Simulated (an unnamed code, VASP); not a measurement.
# Ti32O65 (start site: O_i (4-fold void)): VASP beside the unnamed code

Wanted: the spread between two codes on one cell, functional and k mesh. The cell is taken from a series of runs on this material, whose earlier steps may have relaxed, scaled, displaced or heated it; both programs get it as it stands.

Calculated with the unnamed code; plane waves, with VASP 6.6.1 beside it; r2SCAN.

## 1. The starting structure

The cell holds 97 atoms: 32 Ti and 65 O. Its edges and angles: a = 9.092 Å, b = 11.028 Å, c = 9.789 Å, α = 90.0°, β = 90.0°, γ = 90.0°. It derives from TiO2 (TiO2 (Pbcn)). Nearest the centre at fractional (0.312, 0.062, 0.378): O97 at 0.97 Å, Ti20 at 1.57 Å, O47 at 1.76 Å, O37 at 1.97 Å, O51 at 2.25 Å, O40 at 2.27 Å, Ti9 at 2.42 Å, O50 at 2.44 Å.

## 2. The unnamed code: single point, r2SCAN

The unnamed code runs on its PAW soft_1 files.

With cell and atoms fixed, the geometry can't cause a difference; cores, projectors, grids and the points listed under the comparison can.

input.yaml reads:

```yaml
crystal:
  checkpoint: "../qm1_M1.relax.run"
  host: checkpoint
basis:
  ecutwfc: 500
  xc_grid: 2
hamiltonian:
  xc: r2scan
  pseudopotentials: { kind: paw, paw: { folder: soft_1 } }
kpoints:
  mp_grid: { grid: [2, 2, 2], shift: [0.5, 0.5, 0.5] }
scf:
  occupations: { method: fermi_dirac, width: 0.01 }
  max_iter: 100
output:
  forces: true
  eigenvalues: true
  charged_corrections: { defect_position: [0.312369, 0.062218, 0.378465] }
checkpoint:
  read: "../qm1_M1.relax.run"
  write: "../qm1_M1.point_neutral.run"
  compress: false
  write_wavefunctions: false
  write_every: 100000
```

The run is started by

```bash
dft run input.yaml --threads 10 --pin off --max-ram 37683MiB --backend cuda --events-out ev --progress --plain --runs-dir out
```

Numbers of over 12 decimals in the logs are rounded to 6 here.

The log of the run:

```text
Warning: checkpoint.read: spin treatment differs: saved collinear, current unpolarized; the saved charge density seeds this run and the saved magnetisation is not carried: this deck is unpolarised; the saved density holds an absolute magnetisation of 1.2e0 μB; saved orbitals and DFT+U occupations are not carried; the saved kinetic-energy density and PAW projector densities are carried summed over spin
checkpoint.read: the saved state was converged at a total charge of -1 e, and this run's is 0 e: a saved density that it takes is scaled to its electron count
crystal.checkpoint: the structure is that of <dir>, a `relax` run, at its step 15: its result, under r2scan at a charge of -1 e; 97 atoms read, 0 with a starting moment; this deck's charge is 0 e; crystal.structure_sha256 for this input is
Engine: dft, x86_64-unknown-linux-gnu
Pseudopotentials: kind: paw
Pseudopotential: Ti, paw, valence charge 12, recommended cutoff 500 eV (meta_gga), soft_1/Ti.paw
Pseudopotential: O, paw, valence charge 6, recommended cutoff 500 eV (meta_gga), soft_1/O.paw
Functional definition: r2SCAN
  parameter k0 = 0.174
  parameter k1 = 0.065
  parameter a1 = 4.9479
  exchange = r2scan_x(k0 = k0, k1 = k1, a1 = a1)
  correlation = r2scan_c
device memory: the entry about to start is reckoned to put 18.3 GiB on a device that reports 78.6 GiB free
GPU FFT provider: cuFFT
GPU libraries: cuBLAS 13.8.2, cuFFT 12.4.0, cuSOLVER 12.3.4
Crystal: 97 atoms, lattice volume = 981.528 Å³
Basis set: ecut = 500 eV, 24899 PW (Γ), exchange–correlation on 144×162×144 points (8 copies of the dense FFT grid, shifted against one another)
Bands: 484, of which v1, the nominal top of the filled ones, is band 387 counted from 1 (386 counted from 0)
Symmetry: 1 space group operations
Space group: P1 (ITA 1), of the structure as read, at distance tolerance 9.9e-5 Å
k-points: 4 of 8 (time reversal used)
Non-local potential: Ti, projectors of the file, l = 0: 3, l = 1: 2, l = 2: 3, l = 3: 1
Non-local potential: O, projectors of the file, l = 0: 2, l = 1: 2, l = 2: 1
PAW form: soft (Blöchl's): semilocal exchange-correlation on the pseudo side does not see the compensation charge
PAW frozen core: Ti, regenerated for the run's functional (the file was generated under x = pbe(κ = 0.804, μ = 0.219515), c = pbe(β = 0.066725))
PAW frozen core: O, regenerated for the run's functional (the file was generated under x = pbe(κ = 0.804, μ = 0.219515), c = pbe(β = 0.066725))
PAW one-centre angular grid: Ti, 590 points (default); XC on 160 Gauss nodes
PAW one-centre angular grid: O, 302 points (default); XC on 160 Gauss nodes
Initial density: read from a saved state, or passed on in memory by an earlier SCF of this step, an earlier step, the calling program or the single point that the run made first
Initial wavefunctions: pseudopotential atomic-orbital guess
GPU buffer pool allocated for 419904 grid points (all kernels)
GPU transforms: local potential and band sums: pruned to the plane-wave sphere, on 72×81×72
Functional: x = r2scan, c = r2scan; τ floored in thin density (d = 2e-4 eV/Å³)
iter 1 solved again at ethr=3.83e-4 eV; its pass at ethr=3.10e-3 eV (dr2=2.96e0 eV) is discarded
SCF iter   1: F=—  HF=-117243.994093 eV  |F-HF|=—  |Δ(HF+E_count)|=         —  Δρ=1.41e-2  dr2=2.97e0  dr2_τ=9.73e-2  ethr=3.83e-4  ⟨swp⟩=2.0  Hψ=8505  notcnv=0
preconditioner: auto → Resta (q_TF=auto, 2.622 Å⁻¹)  ε∞=8.0  [insulator: Δε(μ)=1.438 eV  Ē_g=10.217 eV  σ=0.010 eV  W_gap=1.00  n_scr=286 (ndim 8)  ℏωp=27.0 eV  f_vac=0.015  D(μ)=0.00/eV (n_scr^D=0)  ε∞_Penn≈8.0]
SCF iter   2: F=—  HF=-117243.545242 eV  |F-HF|=—  |Δ(HF+E_count)|=   4.49e-1  Δρ=6.82e-3  dr2=3.69e-1  dr2_τ=7.63e-2  ethr=3.83e-4  ⟨swp⟩=3.8  Hψ=3751  notcnv=0
SCF iter   3: F=—  HF=-117243.501224 eV  |F-HF|=—  |Δ(HF+E_count)|=   4.40e-2  Δρ=3.52e-3  dr2=1.52e-1  dr2_τ=8.74e-3  ethr=4.77e-5  ⟨swp⟩=3.0  Hψ=3286  notcnv=0  defer=370
SCF iter   4: F=—  HF=-117243.486884 eV  |F-HF|=—  |Δ(HF+E_count)|=   1.43e-2  Δρ=1.99e-3  dr2=4.26e-2  dr2_τ=4.76e-3  ethr=1.97e-5  ⟨swp⟩=5.0  Hψ=2648  notcnv=0  defer=226
automatic band count: iteration 4 solves 448 bands in place of 484: the levels show a gap, and the empty bands left out lie too high to hold charge; the band table lists the bands solved (type scf.n_extra_bands for more)
SCF iter   5: F=—  HF=-117243.477510 eV  |F-HF|=—  |Δ(HF+E_count)|=   9.37e-3  Δρ=6.78e-4  dr2=4.56e-3  dr2_τ=5.16e-4  ethr=5.50e-6  ⟨swp⟩=2.0  Hψ=3118  notcnv=0  defer=226
SCF iter   6: F=—  HF=-117243.481372 eV  |F-HF|=—  |Δ(HF+E_count)|=   3.86e-3  Δρ=3.72e-4  dr2=1.23e-3  dr2_τ=1.45e-4  ethr=5.89e-7  ⟨swp⟩=2.0  Hψ=2606  notcnv=0  defer=226
SCF iter   7: F=—  HF=-117243.477333 eV  |F-HF|=—  |Δ(HF+E_count)|=   4.04e-3  Δρ=1.72e-4  dr2=2.22e-4  dr2_τ=2.46e-5  ethr=1.59e-7  ⟨swp⟩=2.0  Hψ=2606  notcnv=0  defer=226
[...]
k-point 2: bands = [... 383 lower, 8.5252, 8.5616, 8.5739, 8.6333, 9.3140, 11.5863, 11.7177, 11.7531, ... 57 higher]
  k-point 3: bands = [... 383 lower, 8.5208, 8.5613, 8.5774, 8.6355, 9.3124, 11.5784, 11.7125, 11.7449, ... 57 higher]
```

Wall time 4 s (1 × NVIDIA H100 80GB HBM3 with 10 threads of AMD EPYC 7R13 (Zen 3), shared host); peak memory 1.5 GiB.

In the SCF lines HF is the Harris–Foulkes energy and dr2 the Hartree energy of the density residual, in eV; the loop may stop once dr2 is under the threshold and the program's other checks hold. Hψ counts applications of the Hamiltonian.

## 3. VASP: single point, r2SCAN

The same cell, functional, mesh and smearing now go to VASP, with its own data sets.

Lines of VASP's logs that name or quote its potential files are left out.

INCAR reads:

```
SYSTEM = Ti32O65
PREC = Accurate
ENCUT = 580
EDIFF = 1E-06
NELM = 120
ISMEAR = -1
SIGMA = 0.01
LREAL = Auto
ALGO = Normal
METAGGA = R2SCAN
LASPH = .TRUE.
NBANDS = 454
LORBIT = 11
LWAVE = .FALSE.
LCHARG = .FALSE.
ISIF = 2
ISYM = 0
GGA_COMPAT = .FALSE.
EFERMI = MIDGAP
LMIXTAU = .TRUE.
```

POSCAR reads:

```
Ti32O65
1.0
    9.0921923606      0.0000000000      0.0000000000
    0.0000000000     11.0276721923      0.0000000000
    0.0000000000      0.0000000000      9.7892693623
Ti O
32 65
Direct
    0.2537663067      0.3409132857      0.3731752462
    0.9977563549      0.4113681068      0.1289901415
    0.2542676274      0.1536750911      0.1406830371
    0.9937865691      0.0891551931      0.3775808446
[... 2 atom lines left out ...]
    0.2467989604      0.1634772014      0.6243061606
[... 1 atom line left out ...]
    0.2535020992      0.8481924154      0.3723465422
    0.9966147088      0.9153676254      0.1255634749
[... 3 atom lines left out ...]
    0.9992971065      0.9137560472      0.6252216206
[... 5 atom lines left out ...]
    0.4840973802      0.0748881623      0.3697781203
[... 4 atom lines left out ...]
    0.7494526548      0.8378864402      0.3787681166
    0.5130298772      0.9075624358      0.1133389951
[... 3 atom lines left out ...]
    0.5020747703      0.9125011585      0.6297151380
[... 2 atom lines left out ...]
    0.3643608449      0.3068380337      0.0417090178
    0.1133524834      0.4425043364      0.4614346884
    0.3833237300      0.4484277027      0.2901245902
    0.1367767645      0.3093019605      0.2116173515
    0.3791012228      0.2130677198      0.2893148623
    0.0813340817      0.0718542404      0.1982179860
    0.3877684182      0.0558472367      0.0420801996
    0.1360154911      0.1904654868      0.4575343487
    0.3611319505      0.3113475759      0.5430034292
[... 2 atom lines left out ...]
    0.1333976892      0.3085680346      0.7111643528
    0.3632130469      0.1912853510      0.7904695326
    0.1135599809      0.0607350067      0.7106011403
    0.3857600528      0.0590399043      0.5442581345
    0.1378927557      0.1887688218      0.9632069689
    0.3668242195      0.8083888546      0.0414919310
    0.1060969476      0.9414615317      0.4624457523
    0.4421445727      0.9015385350      0.3033258376
    0.1385421429      0.8156530158      0.2101250673
    0.3604293274      0.6895141569      0.2927726381
[... 2 atom lines left out ...]
    0.1352915182      0.6952608305      0.4594278010
    0.3620359377      0.8130695084      0.5433374581
    0.1141134430      0.9419019025      0.9614884646
    0.3854154024      0.9411427420      0.7937838012
    0.1345336268      0.8106838277      0.7120858504
[... 7 atom lines left out ...]
    0.6363468373      0.3120162852      0.2083044380
    0.8562424073      0.1919489398      0.2936126910
    0.6112840267      0.0592094747      0.2082234109
[... 1 atom line left out ...]
    0.6305484197      0.1916992009      0.4604755559
[... 5 atom lines left out ...]
    0.6122239848      0.0601261479      0.7128526616
    0.8833817299      0.0607860755      0.5430296436
[... 2 atom lines left out ...]
    0.6243629970      0.9447450187      0.4707595199
    0.8827015997      0.9406186435      0.2922250243
    0.6506290274      0.8067725476      0.2025293709
[... 12 atom lines left out ...]
    0.2912364312      0.0197420216      0.2945084139
```

KPOINTS reads:

```
Points of the shifted mesh
8
Reciprocal
 0.2500000000  0.2500000000  0.2500000000 1
 0.2500000000  0.2500000000  0.7500000000 1
 0.2500000000  0.7500000000  0.2500000000 1
 0.2500000000  0.7500000000  0.7500000000 1
 0.7500000000  0.2500000000  0.2500000000 1
 0.7500000000  0.2500000000  0.7500000000 1
 0.7500000000  0.7500000000  0.2500000000 1
 0.7500000000  0.7500000000  0.7500000000 1
```

Potentials, in the order of the species: Ti_sv and O (PBE family, release 64).

The run is started by

```bash
export OMP_NUM_THREADS=3
mpirun -np 1 vasp_std
```

The log of the run:

```text
[banner, memory and clock lines left out]
running    1 mpi-ranks, on    1 nodes
[...]
Offloading initialized ...    1 GPUs detected
[...]
|                                                                             |
|               ----> ADVICE to this user running VASP <----                  |
|                                                                             |
|     You enforced a specific xc type in the INCAR file but a different       |
|     [... a line on the potential file left out ...]
|     I HOPE YOU KNOW WHAT YOU ARE DOING!                                     |
|                                                                             |

 LDA part: xc-table for (None), standard interpolation
 POSCAR, INCAR and KPOINTS ok, starting setup
[...]
entering main loop
       N       E                     dE             d eps       ncg     rms          rms(c)
DAV:   1     0.143614589744E+05    0.14361E+05   -0.40054E+05  7264   0.226E+03
DAV:   2     0.203678613584E+04   -0.12325E+05   -0.11866E+05  7264   0.717E+02
DAV:   3    -0.122922463801E+04   -0.32660E+04   -0.31415E+04  8728   0.310E+02
DAV:   4    -0.159964663636E+04   -0.37042E+03   -0.36835E+03 10040   0.110E+02
[...]
DAV:  20    -0.111884919836E+04   -0.22068E-05   -0.14409E-06  5048   0.387E-03    0.181E-03
DAV:  21    -0.111884919984E+04   -0.14849E-05   -0.60455E-07  4688   0.226E-03    0.821E-04
DAV:  22    -0.111884919981E+04    0.34695E-07   -0.24744E-07  4544   0.137E-03
   1 F= -.11188492E+04 E0= -.11188492E+04  d E =-.263923E-14
```

Parts of OUTCAR (step 3):

```text
  FREE ENERGIE OF THE ION-ELECTRON SYSTEM (eV)
  ---------------------------------------------------
  free  energy   TOTEN  =     -1118.8491998070 eV

  energy  without entropy=    -1118.8491998070  energy(sigma->0) =    -1118.84919981
```

The run ends at a pressure of 1.90 GPa, with forces up to 2.3 eV/Å.

## 4. Comparison

Known differences besides the potentials themselves: VASP keeps PBE cores, the unnamed code makes them for the functional; the cutoff is 500 eV in the unnamed code and 580 eV in VASP (PREC = Accurate, projectors in real space); in our runs with r2SCAN, forces from VASP's data set Ti_sv part from the unnamed code's all-electron ones, so neither program is the reference here. Total energies have different zeros and are not compared.

Compared:

```csv
quantity,unnamed code,VASP,difference
gap on the k mesh (eV),0.677,0.673,+0.004
```

Forces on 10 of the 97 atoms, those with the largest forces and the largest differences (eV/Å; atoms numbered as in POSCAR):

```csv
atom,"unnamed code x, y, z","VASP x, y, z"
Ti3,"0.326, 1.056, -1.220","0.303, 1.150, -1.275"
Ti4,"-0.637, 0.271, 0.902","-0.636, 0.171, 0.899"
Ti8,"0.045, 0.093, -0.369","0.049, -0.037, -0.378"
Ti9,"-1.228, -1.321, 0.972","-1.233, -1.409, 0.994"
Ti20,"1.095, 1.286, 0.880","1.195, 1.315, 0.924"
Ti23,"0.104, 0.168, 0.279","0.156, 0.254, 0.348"
Ti24,"0.024, 0.134, -0.253","0.035, 0.014, -0.241"
Ti26,"0.402, 0.029, -1.553","0.384, 0.123, -1.486"
O51,"-1.506, 1.687, 0.017","-1.418, 1.625, -0.004"
O97,"1.020, -2.115, -0.527","0.935, -2.081, -0.552"
```

The forces differ by 48 meV/Å r.m.s., which is 13.9 % of the r.m.s. force of 0.348 eV/Å (both taken over all components). A gap on the mesh is an upper bound, since the band edges may lie between its points.

## 5. Outcome

- r.m.s. force difference (single point, r2SCAN): 14 % of the r.m.s. force

In words: The r.m.s. force difference is 14 % of the r.m.s. force (single point, r2SCAN), beyond the 3 % picked in this series as the mark of a large difference. What causes the difference of the single point, r2SCAN pair stays open here. Such differences can come from data sets, numerical settings and the points named under the comparisons, not from the functional's error against experiment.

[Lines on the potential files, build, host, timing and source positions are cut from VASP's logs without a mark.]

[Logs are printed without paths, hosts, clocks, repeated set-up lines and the standing remarks that a program may print on its own settings, such as how far it seeks lower states.]

[Hosts, paths, dates, database ids (printed as entryN), source tags and the programs' standing remarks are cut or masked in the printed files.]

[VASP runs that did not converge can be left out without a line of their own.]
